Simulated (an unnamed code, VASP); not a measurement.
# TiAl in two plane-wave programs, part 2 of 2

Wanted: the spread between two codes on one cell, functional and k mesh. The cell is taken from a series of runs on this material, whose earlier steps may have relaxed, scaled, displaced or heated it; both programs get it as it stands.

VASP 6.6.1 and the unnamed code.

So far: The structure; the unnamed code: relaxation of cell and atoms, PBEsol, pair 1; VASP: relaxation of cell and atoms, PBEsol, pair 1.

### 4. Comparison

Known differences besides the potentials themselves: the cutoff is 420 eV in the unnamed code and 500 eV in VASP; the unnamed code makes its cores anew for this functional, VASP keeps those of its PBE data sets; the unnamed code adds a Pulay correction to the stress that steers its cell, VASP none. Total energies have different zeros and are not compared.

The two programs side by side:

| quantity | unnamed code | VASP | difference |
| --- | --- | --- | --- |
| volume (Å³) | 63.06 | 63.08 | -0.05 % |
| edge a after relaxation, in the typed setting (Å) | 4.581 | 4.581 | +0.00 % |
| edge b after relaxation, in the typed setting (Å) | 2.837 | 2.838 | -0.01 % |
| edge c after relaxation, in the typed setting (Å) | 4.851 | 4.852 | -0.02 % |

### 5. The unnamed code: relaxation of cell and atoms, PBEsol, pair 2

The relaxed volume is the usual yardstick between codes: in a stiff, nearly cubic crystal its relative difference is about their pressure difference at one cell divided by the bulk modulus. This pair takes another cell of the material, with 8 atoms against 4 for the pair before.

The cell is taken from a series of runs on this material, whose earlier steps may have relaxed, scaled, displaced or heated it; both programs get it as it stands.

The input, input.yaml:

```yaml
crystal:
  lattice:
    - [9.160599621, 0.0, 0.0]
    - [0.0, 2.8168307109, 0.0]
    - [0.0, 0.0, 4.8885545209]
  atoms:
    - { symbol: Ti, position: [0.0, 0.5, 0.0] }
    - { symbol: Ti, position: [0.25, 0.5, 0.3176434969] }
    - { symbol: Ti, position: [0.5, 0.5, 0.0] }
    - { symbol: Ti, position: [0.75, 0.5, 0.6823565031] }
    - { symbol: Al, position: [0.0, 0.0, 0.5] }
    - { symbol: Al, position: [0.25, 0.0, 0.8234602832] }
    - { symbol: Al, position: [0.5, 0.0, 0.5] }
    - { symbol: Al, position: [0.75, 0.0, 0.1765397168] }
kpoints:
  mp_grid: { grid: [4, 12, 8] }
hamiltonian:
  xc: pbesol
  pseudopotentials: { kind: paw, paw: { folder: soft_1 }, xc_functional: pbe }
scf:
  occupations: { method: methfessel_paxton, width: 0.2 }
output:
  forces: true
  stress: true
  eigenvalues: true
relax:
  adjacent_minimum: "off"
  f_tol: 0.001
  max_steps: 60
  cell: { stress_tol: 0.01 }
```

Command:

```
dft run input.yaml --threads 4 --pin off --max-ram 10240MiB --backend cpu --events-out ev --progress --plain --runs-dir out
```

Numbers of over 12 decimals in the logs are rounded to 6 here.

Output:

```text
[...]
Crystal: 8 atoms, lattice volume = 126.144 Å³
Basis set: ecut = 420 eV, 2471 PW (Γ), exchange–correlation on 128×40×72 points (8 copies of the dense FFT grid, shifted against one another)
Bands: 38, of which v1, the nominal top of the filled ones, is band 30 counted from 1 (29 counted from 0)
Symmetry: 8 space group operations
[...]
k-points: 105 of 384
[...]
- [0.0, 2.816858, 0.0]
    - [0.0, 0.0, 4.888288]
  atoms:
    - { symbol: Ti, position: [0, 0.500000, 0] }
    - { symbol: Ti, position: [0.25, 0.500000, 0.317608] }
    - { symbol: Ti, position: [0.5, 0.500000, 0] }
    - { symbol: Ti, position: [0.750000, 0.500000, 0.682392] }
    - { symbol: Al, position: [0, 0.0, 0.500000] }
    - { symbol: Al, position: [0.25, 0.0, 0.823418] }
    - { symbol: Al, position: [0.5, 0.0, 0.500000] }
    - { symbol: Al, position: [0.750000, 0.0, 0.176582] }
[key lines of the parts left out:]
SCF converged after 5 iterations
Free energy (F): -11996.959187 eV
Fermi energy:    11.206968 eV
P = ⅓ Tr σ = 0.0002 GPa (0.002 kbar)
```

It took 35 s on 4 threads of Arm Neoverse V1, shared host; peak memory 0.72 GiB.

### 6. VASP: relaxation of cell and atoms, PBEsol, pair 2

The same cell, functional, mesh and smearing now go to VASP, with its own data sets.

The input, INCAR:

```
SYSTEM = TiAl
PREC = Accurate
ENCUT = 500
EDIFF = 1E-07
NELM = 120
ISMEAR = 1
SIGMA = 0.2
LREAL = .FALSE.
ALGO = Normal
GGA = PS
NBANDS = 38
LASPH = .TRUE.
LORBIT = 11
LWAVE = .FALSE.
LCHARG = .FALSE.
ISIF = 3
IBRION = 2
NSW = 80
EDIFFG = -0.005
GGA_COMPAT = .FALSE.
NELMIN = 4
KPAR = 2
```

The input, POSCAR:

```
TiAl
1.0
    9.1606000000      0.0000000000      0.0000000000
    0.0000000000      2.8168310000      0.0000000000
    0.0000000000      0.0000000000      4.8885550000
Ti Al
4 4
Direct
    0.0000000000      0.4999998225      0.0000000000
    0.2500000000      0.4999998225      0.3176435572
    0.5000000000      0.4999998225      0.0000000000
    0.7500000000      0.4999998225      0.6823564428
    0.0000000000      0.0000000000      0.4999998977
    0.2500000000      0.0000000000      0.8234601022
    0.5000000000      0.0000000000      0.4999998977
    0.7500000000      0.0000000000      0.1765396932
```

The input, KPOINTS:

```
Automatic mesh
0
Gamma
4 12 8
0 0 0
```

PAW data sets: Ti_sv and Al (PBE family, release 64).

Command:

```
mpirun -np 2 vasp_std
```

Output:

```text
[banner, memory and clock lines left out]
running    2 mpi-ranks, on    1 nodes
[...]
[... a notice as in an earlier step ...]

 LDA part: xc-table for (Slater+PW92), standard interpolation
 POSCAR, INCAR and KPOINTS ok, starting setup
[...]
entering main loop
       N       E                     dE             d eps       ncg     rms          rms(c)
DAV:   1     0.690671997329E+03    0.69067E+03   -0.28311E+04  7980   0.169E+03
DAV:   2     0.326375046429E+02   -0.65803E+03   -0.64476E+03  7980   0.527E+02
DAV:   3    -0.488423462396E+02   -0.81480E+02   -0.79343E+02 12872   0.157E+02
DAV:   4    -0.588756509423E+02   -0.10033E+02   -0.98591E+01 12096   0.488E+01
[...]
DAV:  16    -0.528757522957E+02   -0.19006E-06   -0.46556E-07  9724   0.590E-03    0.993E-04
DAV:  17    -0.528757524448E+02   -0.14911E-06   -0.71361E-08  5844   0.277E-03    0.170E-04
DAV:  18    -0.528757524610E+02   -0.16236E-07   -0.19969E-08  5778   0.128E-03
   1 F= -.52875752E+02 E0= -.52877102E+02  d E =-.528758E+02
[...]
N       E                     dE             d eps       ncg     rms          rms(c)
DAV:   1    -0.528762286304E+02   -0.47619E-03   -0.10944E-02 11406   0.985E-01    0.179E-01
DAV:   2    -0.528758444424E+02    0.38419E-03   -0.53046E-03 11206   0.478E-01    0.549E-02
DAV:   3    -0.528757583205E+02    0.86122E-04   -0.53149E-04 11222   0.119E-01    0.250E-02
DAV:   4    -0.528757536540E+02    0.46665E-05   -0.10128E-04 12610   0.539E-02    0.149E-02
[...]
DAV:   8    -0.528757572951E+02   -0.24230E-06   -0.21080E-06 11972   0.509E-03    0.198E-03
DAV:   9    -0.528757570367E+02    0.25841E-06   -0.39173E-07  8320   0.380E-03    0.686E-04
DAV:  10    -0.528757569886E+02    0.48039E-07   -0.12083E-07  5692   0.196E-03
   2 F= -.52875757E+02 E0= -.52877097E+02  d E =-.452759E-05
 trial-energy change:   -0.000005  1 .order   -0.000006   -0.000036    0.000023
 step:   0.5623(harm=  0.6051)  dis= 0.00005  next Energy=   -52.875762 (dE=-0.981E-05)
 reached required accuracy - stopping structural energy minimisation
```

Parts of OUTCAR (step 6):

```text
  Total       -0.0296259     -0.0317715     -0.0291260      0.0000000      0.0000000     -0.0000000
  in kB       -0.3759843     -0.4032146     -0.3696403      0.0000000      0.0000000     -0.0000000
  external PRESSURE =      -0.3829464 kB  Pullay stress =       0.0000000 kB

 POSITION                                       TOTAL-FORCE (eV/Angst)
 -----------------------------------------------------------------------------------
      0.00000      1.40877      4.88999         0.000000      0.000000      0.000000
      2.29073      1.40877      1.55319        -0.000000      0.000000     -0.002608
      4.58146      1.40877      4.88999         0.000000      0.000000      0.000000
      6.87219      1.40877      3.33680         0.000000      0.000000      0.002608
      0.00000      0.00000      2.44499        -0.000000      0.000000      0.000000
      2.29073      0.00000      4.02663        -0.000000      0.000000     -0.000758
      4.58146      0.00000      2.44499        -0.000000      0.000000      0.000000
      6.87219      0.00000      0.86335         0.000000      0.000000      0.000758
 -----------------------------------------------------------------------------------
    total drift:                                0.000000      0.003754     -0.000225

  FREE ENERGIE OF THE ION-ELECTRON SYSTEM (eV)
  ---------------------------------------------------
  free  energy   TOTEN  =       -52.8757569886 eV

  energy  without entropy=      -52.8797783386  energy(sigma->0) =      -52.87709744

[... 1 part as in an earlier step ...]

[... 3 further parts left out ...]
[key lines of the parts left out:]
E-fermi :   8.5191
```

### 7. Differences

The two programs side by side:

| quantity | unnamed code | VASP | difference |
| --- | --- | --- | --- |
| volume (Å³) | 126.14 | 126.24 | -0.08 % |
| edge a after relaxation, in the typed setting (Å) | 9.161 | 9.163 | -0.02 % |
| edge b after relaxation, in the typed setting (Å) | 2.817 | 2.817 | -0.02 % |
| edge c after relaxation, in the typed setting (Å) | 4.888 | 4.890 | -0.03 % |

### 8. VASP: relaxation of cell and atoms, PBEsol, pair 3

The relaxed volume is the usual yardstick between codes: in a stiff, nearly cubic crystal its relative difference is about their pressure difference at one cell divided by the bulk modulus. This pair takes another cell of the material, with 4 atoms against 8 for the pair before.

Changes to INCAR since step 6:

```diff
@@ -10,3 +10,3 @@
 GGA = PS
-NBANDS = 38
+NBANDS = 21
 LASPH = .TRUE.
```

The input, POSCAR:

```
TiAl
1.0
   -3.1556720000      0.0000000000      0.0000000000
    0.0000000000     -3.1556720000     -3.1556720000
    0.0000000000     -3.1556720000      3.1556720000
Ti Al
2 2
Direct
    0.5000000000      0.9508805098      0.5000000000
    0.5000000000      0.5491194902      0.0000000000
    0.0000000000      0.0492966316      0.0000000000
    0.0000000000      0.4507036853      0.5000000000
```

The input, KPOINTS:

```
Automatic mesh
0
Gamma
14 10 10
0 0 0
```

Command:

```
mpirun -np 2 vasp_std
```

Output:

```text
[banner, memory and clock lines left out]
running    2 mpi-ranks, on    1 nodes
[...]
[... a notice as in an earlier step ...]

 LDA part: xc-table for (Slater+PW92), standard interpolation
 POSCAR, INCAR and KPOINTS ok, starting setup
[...]
entering main loop
       N       E                     dE             d eps       ncg     rms          rms(c)
DAV:   1     0.296037542983E+03    0.29604E+03   -0.14336E+04 12144   0.150E+03
DAV:   2     0.459586587049E+01   -0.29144E+03   -0.28497E+03 12156   0.449E+02
DAV:   3    -0.270438307391E+02   -0.31640E+02   -0.30695E+02 23152   0.122E+02
DAV:   4    -0.293338375554E+02   -0.22900E+01   -0.22639E+01 15878   0.310E+01
[...]
DAV:  13    -0.260171915625E+02   -0.61722E-07   -0.23238E-06 18739   0.157E-02    0.253E-03
DAV:  14    -0.260171917406E+02   -0.17818E-06   -0.22486E-07 11787   0.488E-03    0.776E-04
DAV:  15    -0.260171917649E+02   -0.24267E-07   -0.26157E-08  8768   0.207E-03
   1 F= -.26017192E+02 E0= -.26011617E+02  d E =-.260172E+02
[... from here on, the cycles between the ionic steps are left out ...]
   2 F= -.26096607E+02 E0= -.26092863E+02  d E =-.794156E-01
  13 F= -.26326722E+02 E0= -.26326744E+02  d E =-.974620E-02
  14 F= -.26328269E+02 E0= -.26328294E+02  d E =-.154689E-02
  15 F= -.26328546E+02 E0= -.26328568E+02  d E =-.182399E-02
  16 F= -.26329300E+02 E0= -.26329345E+02  d E =-.754763E-03
  17 F= -.26330296E+02 E0= -.26330359E+02  d E =-.174994E-02
  18 F= -.26330925E+02 E0= -.26331024E+02  d E =-.629121E-03
  19 F= -.26331028E+02 E0= -.26331146E+02  d E =-.732302E-03
  20 F= -.26331032E+02 E0= -.26331155E+02  d E =-.438015E-05
  21 F= -.26331038E+02 E0= -.26331159E+02  d E =-.101744E-04
[...]
reached required accuracy - stopping structural energy minimisation
```

From OUTCAR (step 8):

```text
  Total       -0.0035506     -0.0047155     -0.0047155      0.0000000     -0.0078698      0.0000000
  in kB       -0.0902033     -0.1197983     -0.1197983      0.0000000     -0.1999336      0.0000000
  external PRESSURE =      -0.1099333 kB  Pullay stress =       0.0000000 kB

 POSITION                                       TOTAL-FORCE (eV/Angst)
 -----------------------------------------------------------------------------------
     -1.41947     -4.73967     -1.50109         0.000000      0.000310      0.000310
     -1.41947     -2.02408     -2.02408         0.000000     -0.000310     -0.000310
      0.00000     -0.30417     -0.30417         0.000000     -0.002570     -0.002570
      0.00000     -3.02994      0.20864         0.000000      0.002570      0.002570
 -----------------------------------------------------------------------------------
    total drift:                               -0.000000     -0.000125     -0.000125

  FREE ENERGIE OF THE ION-ELECTRON SYSTEM (eV)
  ---------------------------------------------------
  free  energy   TOTEN  =       -26.3310381493 eV

  energy  without entropy=      -26.3313992218  energy(sigma->0) =      -26.33115851

[... 2 parts as in an earlier step ...]

[... 2 further parts left out ...]
[key lines of the parts left out:]
E-fermi :   8.5698
```

### 9. The unnamed code: relaxation of cell and atoms, PBEsol, pair 3

The same cell, functional, mesh and smearing now go to the unnamed code, which takes its cutoff from its data sets.

The cell is taken from a series of runs on this material, whose earlier steps may have relaxed, scaled, displaced or heated it; both programs get it as it stands.

input.yaml, the sections that differ from step 5:

```yaml
crystal:
  lattice:
    - [-3.1556724881, 0.0, 0.0]
    - [0.0, -3.1556724881, -3.1556724881]
    - [0.0, -3.1556724881, 3.1556724881]
  atoms:
    - { symbol: Ti, position: [0.5, -0.049119414, 0.5] }
    - { symbol: Ti, position: [0.5, 0.549119414, 0.0] }
    - { symbol: Al, position: [0.0, 1.0492964629, 0.0] }
    - { symbol: Al, position: [0.0, 0.4507035371, 0.5] }
kpoints:
  mp_grid: { grid: [14, 10, 10] }
relax:
  adjacent_minimum: "off"
  f_tol: 0.002
  max_steps: 120
  cell: { stress_tol: 0.03 }
# hamiltonian, scf, output: as in step 5
```

Command:

```
dft run input.yaml --threads 4 --pin off --max-ram 10240MiB --backend cpu --events-out ev --progress --plain --runs-dir out
```

Output:

```text
[...]
Crystal: 4 atoms, lattice volume = 62.850 Å³
Basis set: ecut = 420 eV, 1243 PW (Γ), exchange–correlation on 48×60×60 points (8 copies of the dense FFT grid, shifted against one another)
Bands: 19, of which v1, the nominal top of the filled ones, is band 15 counted from 1 (14 counted from 0)
Symmetry: 8 space group operations
[...]
k-points: 288 of 1400
[...]
--- Relaxed structure (9 steps of the walk, 9 accepted, 2 SCFs on fresh bases) ---
[...]
cell:  # Å, volume = 63.0555 Å³
    - [-2.837466, 0, 0]
    - [0, -3.430149, -3.430149]
    - [0, -3.239287, 3.239287]
  atoms:
    - { symbol: Ti, position: [0.5, -0.090196, 0.5] }
    - { symbol: Ti, position: [0.5, 0.590196, 0.0] }
    - { symbol: Al, position: [0, 1.088807, 0.0] }
    - { symbol: Al, position: [0, 0.411193, 0.500000] }
[key lines of the parts left out:]
SCF converged after 5 iterations
Free energy (F): -5998.374575 eV
Fermi energy:    11.251905 eV
P = ⅓ Tr σ = 0.0010 GPa (0.010 kbar)
```

Elapsed: 60 s, on 4 threads of Arm Neoverse V1, shared host; peak memory 0.6 GiB.

### 10. Comparison

Both answers:

| quantity | unnamed code | VASP | difference |
| --- | --- | --- | --- |
| volume (Å³) | 63.06 | 63.07 | -0.02 % |
| edge a after relaxation, in the typed setting (Å) | 2.837 | 2.839 | -0.05 % |
| edge b after relaxation, in the typed setting (Å) | 4.851 | 4.850 | +0.02 % |
| edge c after relaxation, in the typed setting (Å) | 4.581 | 4.580 | +0.02 % |

### 11. What came out

```
difference in volume (relaxation of cell and atoms, PBEsol, pair 1)                                        : -0.045 %
difference in volume (relaxation of cell and atoms, PBEsol, pair 2)                                        : -0.082 %
difference in edge a after relaxation, in the typed setting (relaxation of cell and atoms, PBEsol, pair 3) : -0.049 %
```

What this shows: The difference in volume is -0.082 % (relaxation of cell and atoms, PBEsol, pair 2), within the 1.2 % picked in this series as the mark of a large difference, as far as the stopping tolerances let one tell. 4 further pairs of this series are not shown here. How closely two codes agree says nothing of how well the functional describes the real material.

[Lines on the potential files, build, host, timing and source positions are cut from VASP's logs without a mark.]

[Logs are printed without paths, hosts, clocks, repeated set-up lines and the standing remarks that a program may print on its own settings, such as how far it seeks lower states.]

[Hosts, paths, dates, database ids (printed as entryN), source tags and the programs' standing remarks are cut or masked in the printed files.]

[VASP runs that did not converge can be left out without a line of their own.]
